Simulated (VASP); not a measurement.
# MgCu2 (nc) (Fd-3m) in VASP: further runs

MgCu2 (nc) is run at these levels: PBEsol; tasks: single point, relaxation of cell and atoms.

Everything below comes from runs of VASP 6.6.1. Logs are shortened: lines on timing, memory, paths and dates and some standing lists are left out, and cuts for length are marked.

## Step 1: The cell of the first run

Symmetry: Fd-3m, No. 227, cubic system. The conventional cell has a = 6.931 Å, b = 6.931 Å, c = 6.931 Å, α = 90.00°, β = 90.00°, γ = 90.00°. Mg (site symmetry -43m) has 12 Cu at 2.87 Å and 4 Mg at 3.00 Å within 3.8 Å. Cu (site symmetry -3m) has 6 Cu at 2.45 Å and 6 Mg at 2.87 Å within 3.2 Å.

## Step 2: Single point, PBEsol

INCAR reads:

```
SYSTEM = MgCu2
PREC = Accurate ; ENCUT = 520
EDIFF = 1E-6 ; ISMEAR = 0
SIGMA = 0.1 ; LREAL = .False.
LASPH = .True. ; NELM = 100
ALGO = Normal ; ISIF = 2
LWAVE = .False. ; LCHARG = .False.
GGA = PS ; NBANDS = 33
```

KPOINTS reads:

```
regular mesh
0
Gamma
  10 10 10
  0 0 0
```

POSCAR reads:

```
MgCu2
1.0
    0.0000000000      3.4654526483      3.4654526483
    3.4654526483      0.0000000000      3.4654526483
    3.4654526483      3.4654526483      0.0000000000
Mg Cu
2 4
Direct
    0.0000000000      0.0000000000      0.0000000000
    0.2500000000      0.2500000000      0.2500000000
    0.6250000000      0.6250000000      0.6250000000
    0.1250000000      0.6250000000      0.6250000000
    0.6250000000      0.6250000000      0.1250000000
    0.6250000000      0.1250000000      0.6250000000
```

Potentials or basis: VASP PAW PBE potentials, release 64 (Mg, Cu).

Launch:

```console
$ cat potpaw_PBE.64/Mg/POTCAR potpaw_PBE.64/Cu/POTCAR > POTCAR
$ mpirun -np 1 vasp_std > vasp.out
```

OUTCAR:

```text
SYSTEM = MgCu2
   PREC = Accurate
   ENCUT = 520
   EDIFF = 1E-6
   ISMEAR = 0
   LREAL = .False.
   LASPH = .True.
   NELM = 100
   ISIF = 2
   GGA = PS

 ion  position               nearest neighbor table
   1  0.000  0.000  0.000-   3 2.87   5 2.87   6 2.87   3 2.87   4 2.87   5 2.87   3 2.87   4 2.87
                             6 2.87   4 2.87   5 2.87   6 2.87   2 3.00   2 3.00   2 3.00   2 3.00
   2  0.250  0.250  0.250-   4 2.87   5 2.87   6 2.87   3 2.87   4 2.87   6 2.87   3 2.87   4 2.87
                             5 2.87   3 2.87   5 2.87   6 2.87   1 3.00   1 3.00   1 3.00   1 3.00
   3  0.625  0.625  0.625-   4 2.45   5 2.45   6 2.45   5 2.45   6 2.45   4 2.45   1 2.87   2 2.87
                             1 2.87   2 2.87   1 2.87   2 2.87
   4  0.125  0.625  0.625-   3 2.45   5 2.45   6 2.45   3 2.45   5 2.45   6 2.45   2 2.87   1 2.87
                             1 2.87   2 2.87   2 2.87   1 2.87
   5  0.625  0.625  0.125-   3 2.45   3 2.45   4 2.45   6 2.45   6 2.45   4 2.45   1 2.87   2 2.87
                             1 2.87   2 2.87   1 2.87   2 2.87
   6  0.625  0.125  0.625-   3 2.45   5 2.45   3 2.45   4 2.45   5 2.45   4 2.45   2 2.87   1 2.87
                             2 2.87   2 2.87   1 2.87   1 2.87

  LATTYP: Found a face centered cubic cell.
 ALAT       =     6.9309052966

  Lattice vectors:

 A1 = (   0.0000000000,   3.4654526483,   3.4654526483)
 A2 = (   3.4654526483,   0.0000000000,   3.4654526483)
 A3 = (   3.4654526483,   3.4654526483,   0.0000000000)

Analysis of symmetry for initial positions (statically):
=====================================================================
 Subroutine PRICEL returns:
 Original cell was already a primitive cell.

 Routine SETGRP: Setting up the symmetry group for a
 face centered cubic supercell.

 Subroutine GETGRP returns: Found 48 space group operations
 (whereof 24 operations were pure point group operations)
 out of a pool of 48 trial point group operations.

The static configuration has the point symmetry T_d .
 The point group associated with its full space group is O_h .

Analysis of symmetry for dynamics (positions and initial velocities):
=====================================================================
 Subroutine PRICEL returns:
 Original cell was already a primitive cell.

 Routine SETGRP: Setting up the symmetry group for a
 face centered cubic supercell.

 Subroutine GETGRP returns: Found 48 space group operations
 (whereof 24 operations were pure point group operations)
 out of a pool of 48 trial point group operations.

The dynamic configuration has the point symmetry T_d .
 The point group associated with its full space group is O_h .

 Subroutine INISYM returns: Found 48 space group operations
 (whereof 24 operations are pure point group operations),
 and found     1 'primitive' translations

----------------------------------------------------------------------------------------

                                     Primitive cell

  volume of cell :      83.2358

  direct lattice vectors                    reciprocal lattice vectors
     0.000000000  3.465452648  3.465452648    -0.144281296  0.144281296  0.144281296
     3.465452648  0.000000000  3.465452648     0.144281296 -0.144281296  0.144281296
     3.465452648  3.465452648  0.000000000     0.144281296  0.144281296 -0.144281296

  length of vectors
     4.900890135  4.900890135  4.900890135     0.249902536  0.249902536  0.249902536

  position of ions in fractional coordinates (direct lattice)
     0.000000000  0.000000000  0.000000000
     0.250000000  0.250000000  0.250000000
     0.625000000  0.625000000  0.625000000
     0.125000000  0.625000000  0.625000000
     0.625000000  0.625000000  0.125000000
     0.625000000  0.125000000  0.625000000

  ion indices of the primitive-cell ions
   primitive index   ion index
                 1           1
                 2           2
                 3           3
                 4           4
                 5           5
                 6           6

----------------------------------------------------------------------------------------

 KPOINTS: regular mesh

Automatic generation of k-mesh.
 Grid dimensions read from file:
 generate k-points for:   10   10   10

 Generating k-lattice:

  Cartesian coordinates                     Fractional coordinates (reciprocal lattice)
    -0.014428130  0.014428130  0.014428130     0.100000000  0.000000000  0.000000000
     0.014428130 -0.014428130  0.014428130     0.000000000  0.100000000  0.000000000
     0.014428130  0.014428130 -0.014428130     0.000000000  0.000000000  0.100000000

  Length of vectors
     0.024990254  0.024990254  0.024990254

  Shift w.r.t. Gamma in fractional coordinates (k-lattice)
     0.000000000  0.000000000  0.000000000

 Subroutine IBZKPT returns following result:
 ===========================================

 Found     47 irreducible k-points:

 Following reciprocal coordinates:
            Coordinates               Weight
  0.000000  0.000000  0.000000      1.000000
  0.100000  0.000000  0.000000      8.000000
  0.200000  0.000000  0.000000      8.000000
  0.300000  0.000000  0.000000      8.000000
  0.400000  0.000000  0.000000      8.000000
  0.500000  0.000000  0.000000      4.000000
[... 16 lines left out ...]
  0.300000  0.300000  0.000000      6.000000
  0.400000  0.300000  0.000000     24.000000
 [... further k-points ...]
   k-points           NKPTS =     47   k-points in BZ     NKDIM =     47   number of bands    NBANDS=     33
   number of dos      NEDOS =    301   number of ions     NIONS =      6
   total plane-waves  NPLWV =  46656
   dimension x,y,z NGX =    36 NGY =   36 NGZ =   36
   dimension x,y,z NGXF=    72 NGYF=   72 NGZF=   72
   ions per type =               2   4
   NGX,Y,Z   is equivalent  to a cutoff of  12.21, 12.21, 12.21 a.u.
   NGXF,Y,Z  is equivalent  to a cutoff of  24.42, 24.42, 24.42 a.u.
 SYSTEM =  MgCu2
   PREC   = accura    normal or accurate (medium, high low for compatibility)
   ISTART =      0    job   : 0-new  1-cont  2-samecut
   ICHARG =      2    charge: 1-file 2-atom 10-const
   ISPIN  =      1    spin polarized calculation?
   LNONCOLLINEAR =      F non collinear calculations
   LSORBIT =      F    spin-orbit coupling
   LASPH  =      T    aspherical Exc in radial PAW
   ENCUT  =  520.0 eV  38.22 Ry    6.18 a.u.   9.11  9.11  9.11*2*pi/ulx,y,z
   NELM   =    100;   NELMIN=  2; NELMDL= -5     # of ELM steps
   EDIFF  = 0.1E-05   stopping-criterion for ELM
   LREAL  =      F    real-space projection
   EDIFFG = 0.1E-04   stopping-criterion for IOM
   NSW    =      0    number of steps for IOM
   IBRION =     -1    ionic relax: 0-MD 1-quasi-New 2-CG
   NFREE  =      0    steps in history (QN), initial steepest desc. (CG)
   ISIF   =      2    stress and relaxation
   ISYM   =      2    0-nonsym 1-usesym 2-fastsym
   POTIM  = 0.5000    time-step for ionic-motion
   TEBEG  =    0.0;   TEEND  =   0.0 temperature during run
   PSTRESS=    0.0 pullay stress
   NELECT =      48.0000    total number of electrons
   NUPDOWN=      -1.0000    fix difference up-down
   EMIN   =  10.00;   EMAX   =-10.00  energy-range for DOS
   EFERMI =   0.00;   METHOD = LEGACY
   ISMEAR =     0;   SIGMA  =   0.10  broadening in eV -4-tet -1-fermi 0-gaus
   EFERMI_NEDOS =   21; number of points for ismear=-14 and -15
   IALGO  =     38    algorithm
   IMIX   =      4    mixing-type and parameters
     AMIX     =   0.40;   BMIX     =  1.00
     AMIX_MAG =   1.60;   BMIX_MAG =  1.00
  volume/ion in A,a.u.               =      13.87        93.62
  Fermi-wavevector in a.u.,A,eV,Ry     =   1.362653  2.575041 25.263613  1.856823
  Thomas-Fermi vector in A             =   2.489124
   LORBIT       =      0    0 simple, 1 ext, 2 COOP (PROOUT), +10 PAW based schemes
   GGA     = PS    functional components
   LHFCALC =     F    Hartree Fock is set to
   AEXX    =    0.0000 exact exchange contribution
   IVDW    =     0    specifies the selected vdW correction
   LEPSILON=     F    determine dielectric tensor
   LRPA    =     F    only Hartree local field effects (RPA)
 non-spin polarized calculation
 Gauss-broadening in eV      SIGMA  =   0.10
  energy-cutoff  :      520.00
  volume of cell :       83.24
 maximum number of plane-waves:      2272
   NGX = 19   NGY = 19   NGZ = 19

 number of electron      47.9999964 magnetization

 Free energy of the ion-electron system (eV)
  ---------------------------------------------------
  ext. energy  EPLUGINS =         0.00000000
  ---------------------------------------------------
  free energy    TOTEN  =       -21.50207537 eV

  energy without entropy =      -21.49028270  energy(sigma->0) =      -21.49617903

 E-fermi :   5.8285     XC(G=0): -11.3508

 val. band max:        5.8251847177   @ k =   0.3000   0.2000   0.1000
 cond. band min:       5.8396310630   @ k =  -0.4000   0.2000   0.0000
 fundamental gap:      0.0144463453
 Fermi energy:         5.8285341396

 k-point     1 :       0.0000    0.0000    0.0000
  band No.  band energies     occupation
      1      -2.9857      2.00000
      2       0.7001      2.00000
      3       1.4437      2.00000
      4       1.4437      2.00000
      5       1.4437      2.00000
      6       1.7905      2.00000
[... 25 lines left out ...]
     32      12.2025      0.00000
     33      12.2025      0.00000

 k-point     2 :       0.1000    0.0000    0.0000
  band No.  band energies     occupation
      1      -2.8900      2.00000
      2       0.7300      2.00000
      3       1.4438      2.00000
      4       1.4685      2.00000
      5       1.4685      2.00000
      6       1.7561      2.00000
[... 25 lines left out ...]
     32      11.5841      0.00000
     33      12.6247      0.00000
[... 754 lines left out ...]
     32      12.9093      0.00000
     33      13.1665      0.00000

 k-point    24 :       0.4000    0.3000    0.0000
  band No.  band energies     occupation
      1      -1.4149      2.00000
      2       1.0904      2.00000
      3       1.1805      2.00000
      4       1.5750      2.00000
      5       1.8213      2.00000
      6       1.8291      2.00000
[... 25 lines left out ...]
     32      13.7660      0.00000
     33      14.3463      0.00000

 [... further k-points ...]

------------------------ aborting loop because EDIFF is reached ----------------------------------------

  FORCE on cell =-STRESS in cart. coord.  units (eV):
  Direction    XX          YY          ZZ          XY          YZ          ZX
  --------------------------------------------------------------------------------------
  -------------------------------------------------------------------------------------
  Total        0.1670719      0.1670719      0.1670719      0.0000000      0.0000000     -0.0000000
  in kB        3.2159107      3.2159107      3.2159107      0.0000000      0.0000000     -0.0000000
  external PRESSURE =       3.2159107 kB  Pullay stress =       0.0000000 kB

 VOLUME and BASIS-vectors are now :
 -----------------------------------------------------------------------------
  energy-cutoff  :      520.00
  volume of cell :       83.24
      direct lattice vectors                 reciprocal lattice vectors
     0.000000000  3.465452648  3.465452648    -0.144281296  0.144281296  0.144281296
     3.465452648  0.000000000  3.465452648     0.144281296 -0.144281296  0.144281296
     3.465452648  3.465452648  0.000000000     0.144281296  0.144281296 -0.144281296

 POSITION                                       TOTAL-FORCE (eV/Angst)
 -----------------------------------------------------------------------------------
      0.00000      0.00000      0.00000        -0.000000     -0.000000      0.000000
      1.73273      1.73273      1.73273         0.000000      0.000000     -0.000000
      4.33182      4.33182      4.33182         0.000000     -0.000000     -0.000000
      4.33182      2.59909      2.59909         0.000000     -0.000000     -0.000000
      2.59909      2.59909      4.33182         0.000000     -0.000000     -0.000000
      2.59909      4.33182      2.59909         0.000000     -0.000000     -0.000000
 -----------------------------------------------------------------------------------
    total drift:                                0.000000      0.000000      0.000000

  FREE ENERGIE OF THE ION-ELECTRON SYSTEM (eV)
  ---------------------------------------------------
  free  energy   TOTEN  =       -21.5020753710 eV

  energy  without entropy=      -21.4902826981  energy(sigma->0) =      -21.49617903
```

It took 82 s on 1 thread of AMD EPYC 9R45 (Zen 5), shared host; peak memory 0.24 GiB.

Results:

* Free energy: -21.5021 eV
* Pressure: 0.3 GPa
* Band gap on the k mesh: zero (band 24 reaches 6.23 eV, above the bottom of band 25 at 5.38 eV)

Caveat: the PAW data sets were made with another functional, which shifts forces and pressure a little.

## Step 3: Relaxation of cell and atoms, PBEsol

This run uses another cell than the first one, of 14.66 Å³/atom, 1.057 times its volume.

INCAR reads:

```
ALGO     = Normal         # electronic algorithm
EDIFF    = 1E-7           # SCF threshold, eV
EDIFFG   = -0.002         # ionic threshold
ENCUT    = 600            # plane-wave cutoff, eV
GGA      = PS             # functional
IBRION   = 2              # ionic algorithm
ISIF     = 3              # what is computed and relaxed
ISMEAR   = 0              # smearing method
LASPH    = T              # aspherical terms in the spheres
LCHARG   = F              # write CHGCAR
LREAL    = F              # projectors in reciprocal space
LWAVE    = F              # write WAVECAR
NELM     = 100            # most SCF steps
NSW      = 100            # ionic steps
PREC     = Accurate       # precision mode
SIGMA    = 0.1            # smearing width, eV
```

KPOINTS reads:

```
k-points
0
Gamma
  10 10 10
```

POSCAR, as its differences from that of step 2:

```diff
@@ -2,5 +2,5 @@
 1.0
-    0.0000000000      3.4654526483      3.4654526483
-    3.4654526483      0.0000000000      3.4654526483
-    3.4654526483      3.4654526483      0.0000000000
+    0.0000000000      3.5299000000      3.5299000000
+    3.5299000000      0.0000000000      3.5299000000
+    3.5299000000      3.5299000000      0.0000000000
 Mg Cu
```

Potentials or basis: VASP PAW PBE potentials, release 64 (Mg, Cu).

Launch:

```console
$ cat potpaw_PBE.64/Mg/POTCAR potpaw_PBE.64/Cu/POTCAR > POTCAR
$ mpirun -np 1 vasp_std > vasp.out
```

Run time: 3.9 min. Hardware: 1 thread of AMD EPYC 9R45 (Zen 5), shared host; peak memory 0.3 GiB.

It converged, with:

```yaml
Free_energy: -21.5046 eV
Relaxed_volume: 13.95 Å³/atom
Relaxed_cell: a = 4.910 Å, b = 4.910 Å, c = 4.910 Å, α = 60.00°, β = 60.00°, γ = 60.00°
Space_group_after_relaxing_to_0.05_Å: Fd-3m (No. 227)
Energy_gained_by_relaxing: 10.6 meV/atom
Ionic_steps: 3
Pressure_after_relaxing: 0.0 GPa
Band_gap_on_the_k_mesh: zero (band 24 reaches 6.18 eV, above the bottom of band 25 at 5.32 eV)
```

Step by step:
```csv
step,energy change (eV),largest force (eV/Å),pressure (GPa),volume (Å³)
1,0.0000,0.0000,-4.58,87.97
2,-0.0599,0.0000,1.23,82.74
3,-0.0637,0.0000,0.02,83.70
```

Final structure:
```yaml
crystal:
  lattice:
    - [0.00000, 3.47191, 3.47191]
    - [3.47191, 0.00000, 3.47191]
    - [3.47191, 3.47191, 0.00000]
  atoms:
    - { symbol: Mg, position: [0.00000, 0.00000, 0.00000] }
    - { symbol: Mg, position: [0.25000, 0.25000, 0.25000] }
    - { symbol: Cu, position: [0.62500, 0.62500, 0.62500] }
    - { symbol: Cu, position: [0.12500, 0.62500, 0.62500] }
    - { symbol: Cu, position: [0.62500, 0.62500, 0.12500] }
    - { symbol: Cu, position: [0.62500, 0.12500, 0.62500] }
```

Levels at points of the mesh, in eV from the Fermi level:
```csv
k point,band 20,band 21,band 22,band 23,band 24,band 25,band 26,band 27,band 28
"(0.00, 0.00, 0.00)",-1.56,-1.56,-0.11,0.06,0.06,0.06,2.88,2.88,2.98
"(0.50, 0.00, 0.00)",-2.28,-2.28,-1.56,-0.03,0.39,0.39,1.59,1.59,3.20
"(0.50, 0.50, 0.00)",-2.33,-2.31,-2.31,-0.67,-0.67,-0.45,-0.45,7.01,7.01
```

Caveat: the PAW data sets were made with another functional, which shifts forces and pressure a little.

## Step 4: Single point, PBEsol

This run uses another cell than the first one, of 14.66 Å³/atom, 1.057 times its volume.

INCAR reads:

```
ALGO = Normal
EDIFF = 1E-6
ENCUT = 520
GGA = PS
ISIF = 2
ISMEAR = 0
LASPH = T
LCHARG = T
LELF = T
LREAL = F
LVHAR = T
LWAVE = F
NBANDS = 33
NELM = 100
PREC = Accurate
SIGMA = 0.1
```

KPOINTS reads:

```
k-points
0
Gamma
  4 4 4
```

POSCAR is that of step 3.

Launch:

```console
$ cat potpaw_PBE.64/Mg/POTCAR potpaw_PBE.64/Cu/POTCAR > POTCAR
$ mpirun -np 1 vasp_std > vasp.out
```

It took 25 s on 1 thread of AMD EPYC 9R45 (Zen 5), shared host; peak memory 0.2 GiB.

It converged, with:

| Property | Result |
| --- | --- |
| Free energy | -21.1825 eV |
| Pressure | -3.8 GPa |
| Band gap on the k mesh | zero (band 24 reaches 5.74 eV, above the bottom of band 25 at 4.87 eV) |

Levels at points of the mesh, in eV from the Fermi level:
```tsv
k point	band 21	band 22	band 23	band 24	band 25	band 26
(0.00, 0.00, 0.00)	-1.42	-0.01	0.22	0.22	0.22	2.95
(0.50, 0.00, 0.00)	-2.09	-1.42	0.04	0.50	0.50	1.60
(0.50, 0.50, 0.00)	-2.12	-2.12	-0.57	-0.57	-0.36	-0.36
```

Caveat: the k points lie up to 0.39 Å⁻¹ apart; the PAW data sets were made with another functional, which shifts forces and pressure a little.

## Step 5: Summary

| task | cell | k mesh | cutoff (eV) | gap on the mesh (eV) | pressure (GPa) |
| --- | --- | --- | --- | --- | --- |
| single point | a = 4.901 Å, angles 60.0°, 6 atoms | 10 × 10 × 10 | 520 | none | 0.3 |
| relaxation of cell and atoms | relaxed from a = 4.992 Å, angles 60.0°, 6 atoms | 10 × 10 × 10 | 600 | none | 0.0 |
| single point | a = 4.992 Å, angles 60.0°, 6 atoms | 4 × 4 × 4 | 520 | none | -3.8 |

Alike in all rows: level PBEsol; potentials or basis VASP PAW PBE potentials, release 64 (Mg, Cu); no spin polarisation; smearing gaussian 0.1 eV.

Caveats: some runs use coarse meshes; the PAW data sets were made with another functional, which shifts forces and pressure a little.

Absolute energies hang on the potentials; compare differences alone.
